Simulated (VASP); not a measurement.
# EuFe2As2 in VASP: single point with r2SCAN

Aim: the single point of EuFe2As2 with r2SCAN.

All numbers are computed with VASP 6.6.1; they aren't measurements. Logs are shortened: lines on timing, memory, paths and dates and some standing lists are left out, and cuts for length are marked.

### Step 1. The cell of the first run

The typed cell holds 5 atoms: a = 6.828 Å, b = 6.828 Å, c = 3.837 Å, α = 73.68°, β = 73.68°, γ = 32.64°.

### Step 2. Single point, r2SCAN, collinear spin, ferromagnetic start

POSCAR

```
EuFe2As2
1.0
    0.0000000000      2.7134795838      6.2660286055
    2.7133608469      0.0000000000      6.2660286055
    2.7133608469      2.7134795838      0.0000000000
Eu Fe As
1 2 2
Direct
    0.0000000000      0.0000000000      0.0000000000
    0.7500000000      0.7500000000      0.7500000000
    0.2500000000      0.2500000000      0.2500000000
    0.3728438928      0.3728438928      0.6271561072
    0.6271561072      0.6271561072      0.3728438928
```

INCAR.step1

```
ALGO     = Normal         # electronic algorithm
EDIFF    = 1E-4           # SCF threshold, eV
ENCUT    = 520            # plane-wave cutoff, eV
GGA      = PE             # functional
ISMEAR   = -1             # smearing method
ISPIN    = 2              # spin polarisation
KPAR     = 4            
LASPH    = T              # aspherical terms in the spheres
LCHARG   = F              # write CHGCAR
LMAXMIX  = 6              # l up to which the mixer works
LREAL    = F              # projectors in reciprocal space
LWAVE    = T              # write WAVECAR
MAGMOM   = 6 4 4 0 0      # initial moments
NBANDS   = 34             # bands
NELM     = 150            # most SCF steps
PREC     = Accurate       # precision mode
SIGMA    = 0.1            # smearing width, eV
```

INCAR.step2

```
ALGO     = Normal         # electronic algorithm
EDIFF    = 1E-6           # SCF threshold, eV
ENCUT    = 520            # plane-wave cutoff, eV
ISIF     = 2              # what is computed and relaxed
ISMEAR   = -1             # smearing method
ISPIN    = 2              # spin polarisation
ISTART   = 1            
KPAR     = 4            
LASPH    = T              # aspherical terms in the spheres
LCHARG   = T              # write CHGCAR
LMAXMIX  = 6              # l up to which the mixer works
LMIXTAU  = T            
LORBIT   = 11             # projections on sites
LREAL    = F              # projectors in reciprocal space
LVHAR    = T            
LWAVE    = F              # write WAVECAR
MAGMOM   = 6 4 4 0 0      # initial moments
METAGGA  = R2SCAN         # meta-GGA
NBANDS   = 34             # bands
NELM     = 150            # most SCF steps
PREC     = Accurate       # precision mode
SIGMA    = 0.1            # smearing width, eV
```

KPOINTS

```
k-points
0
Gamma
  9 9 9
```

Potentials or basis: VASP PAW PBE potentials, release 64 (Eu, Fe, As).

Command:

```sh
cat potpaw_PBE.64/Eu/POTCAR potpaw_PBE.64/Fe/POTCAR potpaw_PBE.64/As/POTCAR > POTCAR
cp INCAR.step1 INCAR
mpirun -np 4 vasp_std > vasp.out
cp INCAR.step2 INCAR
mpirun -np 4 vasp_std > vasp.out
```

OUTCAR:

```text
EDIFF = 1E-6
   ENCUT = 520
   ISIF = 2
   ISMEAR = -1
   ISPIN = 2
   ISTART = 1
   LASPH = T
   LORBIT = 11
   LREAL = F
   METAGGA = R2SCAN
   NELM = 150
   PREC = Accurate

 ion  position               nearest neighbor table
   1  0.000  0.000  0.000-   5 3.15   5 3.15   4 3.15   4 3.15   4 3.15   5 3.15   5 3.15   4 3.15

   2  0.750  0.750  0.750-   4 2.46   4 2.46   5 2.46   5 2.46   3 2.71   3 2.71   3 2.71   3 2.71

   3  0.250  0.250  0.250-   5 2.46   5 2.46   4 2.46   4 2.46   2 2.71   2 2.71   2 2.71   2 2.71

   4  0.373  0.373  0.627-   2 2.46   2 2.46   3 2.46   3 2.46   1 3.15   1 3.15   1 3.15   1 3.15

   5  0.627  0.627  0.373-   3 2.46   3 2.46   2 2.46   2 2.46   1 3.15   1 3.15   1 3.15   1 3.15

  LATTYP: Found a face centered orthorhombic cell.
 ALAT       =     5.4267216938
 B/A-ratio  =     1.0000437601
 C/A-ratio  =     2.3093237350

  Lattice vectors:

 A1 = (   0.0000000000,   2.7134795838,   6.2660286055)
 A2 = (   2.7133608469,   0.0000000000,   6.2660286055)
 A3 = (   2.7133608469,   2.7134795838,   0.0000000000)

Analysis of symmetry for initial positions (statically):
=====================================================================
 Subroutine PRICEL returns:
 Original cell was already a primitive cell.

 Routine SETGRP: Setting up the symmetry group for a
 face centered orthorhombic supercell.

 Subroutine GETGRP returns: Found  8 space group operations
 (whereof  8 operations were pure point group operations)
 out of a pool of  8 trial point group operations.

The static configuration has the point symmetry D_2h.

Analysis of symmetry for dynamics (positions and initial velocities):
=====================================================================
 Subroutine PRICEL returns:
 Original cell was already a primitive cell.

 Routine SETGRP: Setting up the symmetry group for a
 face centered orthorhombic supercell.

 Subroutine GETGRP returns: Found  8 space group operations
 (whereof  8 operations were pure point group operations)
 out of a pool of  8 trial point group operations.

The dynamic configuration has the point symmetry D_2h.

Analysis of structural, dynamic, and magnetic symmetry:
=====================================================================
 Subroutine PRICEL returns:
 Original cell was already a primitive cell.

 Routine SETGRP: Setting up the symmetry group for a
 face centered orthorhombic supercell.

 Subroutine GETGRP returns: Found  8 space group operations
 (whereof  8 operations were pure point group operations)
 out of a pool of  8 trial point group operations.

[... 141 lines left out ...]
 NGX is ok and might be reduce to    54
   NGX = 25   NGY = 25   NGZ = 15

 number of electron      43.0000003 magnetization      12.7159506

 Free energy of the ion-electron system (eV)
  ---------------------------------------------------
  ext. energy  EPLUGINS =         0.00000000
  ---------------------------------------------------
  free energy    TOTEN  =      -101.01269845 eV

  energy without entropy =     -100.89027742  energy(sigma->0) =     -100.95148794

 E-fermi :   5.1965     XC(G=0): -11.6662

 val. band max:        5.1952077437   @ k =   0.3333   0.1111   0.2222
 cond. band min:       5.2050789775   @ k =   0.2222   0.2222   0.0000
 fundamental gap:      0.0098712338
 Fermi energy:         5.1965154537

 spin component 1

 k-point     1 :       0.0000    0.0000    0.0000
  band No.  band energies     occupation
      1     -37.7007      1.00000
      2     -15.8518      1.00000
      3     -15.7419      1.00000
      4     -15.7419      1.00000
      5      -7.9057      1.00000
      6      -6.0945      1.00000
[... 853 lines left out ...]
     32       9.4306      0.00000
     33      10.1251      0.00000

 [... further k-points ...]

 spin component 2

 k-point     1 :       0.0000    0.0000    0.0000
  band No.  band energies     occupation
      1     -34.0725      1.00000
      2     -13.3997      1.00000
      3     -13.1553      1.00000
      4     -13.1553      1.00000
      5      -7.9305      1.00000
      6      -6.0065      1.00000
[... 853 lines left out ...]
     32      11.0794      0.00000
     33      11.0795      0.00000

 [... further k-points ...]

 [bands above 33 left out]

------------------------ aborting loop because EDIFF is reached ----------------------------------------

  FORCE on cell =-STRESS in cart. coord.  units (eV):
  Direction    XX          YY          ZZ          XY          YZ          ZX
  --------------------------------------------------------------------------------------
  -------------------------------------------------------------------------------------
  Total       -0.1216932     -0.1245851     -0.2081041      0.0000000      0.0000000      0.0000000
  in kB       -2.1131014     -2.1633171     -3.6135551      0.0000000      0.0000000      0.0000000
  external PRESSURE =      -2.6299912 kB  Pullay stress =       0.0000000 kB

 VOLUME and BASIS-vectors are now :
 -----------------------------------------------------------------------------
  energy-cutoff  :      520.00
  volume of cell :       92.27
      direct lattice vectors                 reciprocal lattice vectors
     0.000000000  2.713479584  6.266028605    -0.184273316  0.184265252  0.079795359
     2.713360847  0.000000000  6.266028605     0.184273316 -0.184265252  0.079795359
     2.713360847  2.713479584  0.000000000     0.184273316  0.184265252 -0.079795359

 POSITION                                       TOTAL-FORCE (eV/Angst)
 -----------------------------------------------------------------------------------
      0.00000      0.00000      0.00000         0.000000      0.000000     -0.000000
      4.07004      4.07022      9.39904        -0.000000     -0.000000     -0.000000
      1.35668      1.35674      3.13301        -0.000000      0.000000      0.000000
      2.71336      2.71348      4.67250         0.000000      0.000000      0.003690
      2.71336      2.71348      7.85956         0.000000      0.000000     -0.003690
 -----------------------------------------------------------------------------------
    total drift:                               -0.000000      0.000000      0.000000

  FREE ENERGIE OF THE ION-ELECTRON SYSTEM (eV)
  ---------------------------------------------------
  free  energy   TOTEN  =      -101.0126984546 eV

  energy  without entropy=     -100.8902774178  energy(sigma->0) =     -100.95148794

 total charge

# of ion       s       p       d       f       tot
--------------------------------------------------
    1        2.039   5.785   0.375   6.583  14.781
    2        0.391   0.474   6.183   0.000   7.049
    3        0.391   0.474   6.183   0.000   7.049
    4        1.212   1.630   0.057   0.000   2.899
    5        1.212   1.630   0.057   0.000   2.899
--------------------------------------------------
tot          5.245   9.993  12.855   6.583  34.676

 magnetization (x)

# of ion       s       p       d       f       tot
--------------------------------------------------
    1       -0.019  -0.182   0.124   6.551   6.475
    2        0.024   0.009   2.857   0.000   2.890
    3        0.024   0.009   2.857   0.000   2.890
    4        0.005  -0.046   0.003   0.000  -0.038
    5        0.005  -0.046   0.003   0.000  -0.038
--------------------------------------------------
tot          0.039  -0.255   5.843   6.551  12.178
```

OSZICAR.step1:

```text
N       E                     dE             d eps       ncg     rms          rms(c)
DAV:   1     0.289303787604E+03    0.28930E+03   -0.16668E+04 23166   0.460E+03
DAV:   2     0.225972793446E+02   -0.26671E+03   -0.24046E+03 20618   0.466E+02
[... 45 lines left out ...]
DAV:  48    -0.400723138473E+02   -0.25523E-03   -0.10047E-04 13666   0.233E-01    0.261E+00
DAV:  49    -0.400724423488E+02   -0.12850E-03   -0.57790E-05 12538   0.103E-01    0.241E+00
DAV:  50    -0.400730125493E+02   -0.57020E-03   -0.17005E-04 13332   0.244E-01    0.213E+00
DAV:  51    -0.400756469445E+02   -0.26344E-02   -0.60409E-03 21838   0.171E+00    0.178E+00
DAV:  52    -0.400754216660E+02    0.22528E-03   -0.12298E-03 23132   0.826E-01    0.138E+00
DAV:  53    -0.400754155011E+02    0.61649E-05   -0.10565E-04 15278   0.201E-01
   1 F= -.40075416E+02 E0= -.39984956E+02  d E =-.180919E+00  mag=    11.6983
```

Run time: 37 min. Hardware: 4 MPI ranks of Intel Xeon Platinum 8488C (Sapphire Rapids), shared host; peak memory 0.88 GiB.

What came out:

```yaml
Free_energy: -101.0127 eV
Pressure: -0.3 GPa
Largest_force: 0.004 eV/Å
Net_moment: 12.72 μB per cell
Site_moments: Eu +6.47; Fe +2.89; As -0.04 μB
Valence_electrons_inside_the_program's_atomic_spheres: Eu 14.78; Fe 7.05; As 2.90
```

Forces on the atoms (eV/Å):
```
Eu   0.000  0.000  0.000
Fe   0.000  0.000  0.000
Fe   0.000  0.000  0.000
As   0.000  0.000  0.004
As   0.000  0.000 -0.004
```

Caveat: the PAW data sets were made with another functional, which shifts forces and pressure a little; spin-orbit coupling is left out, which moves the levels of the heavy elements; without U or exact exchange the f levels are misplaced, which can shift volumes; only a ferromagnetic start was run, and an antiferromagnetic order may lie lower in energy.
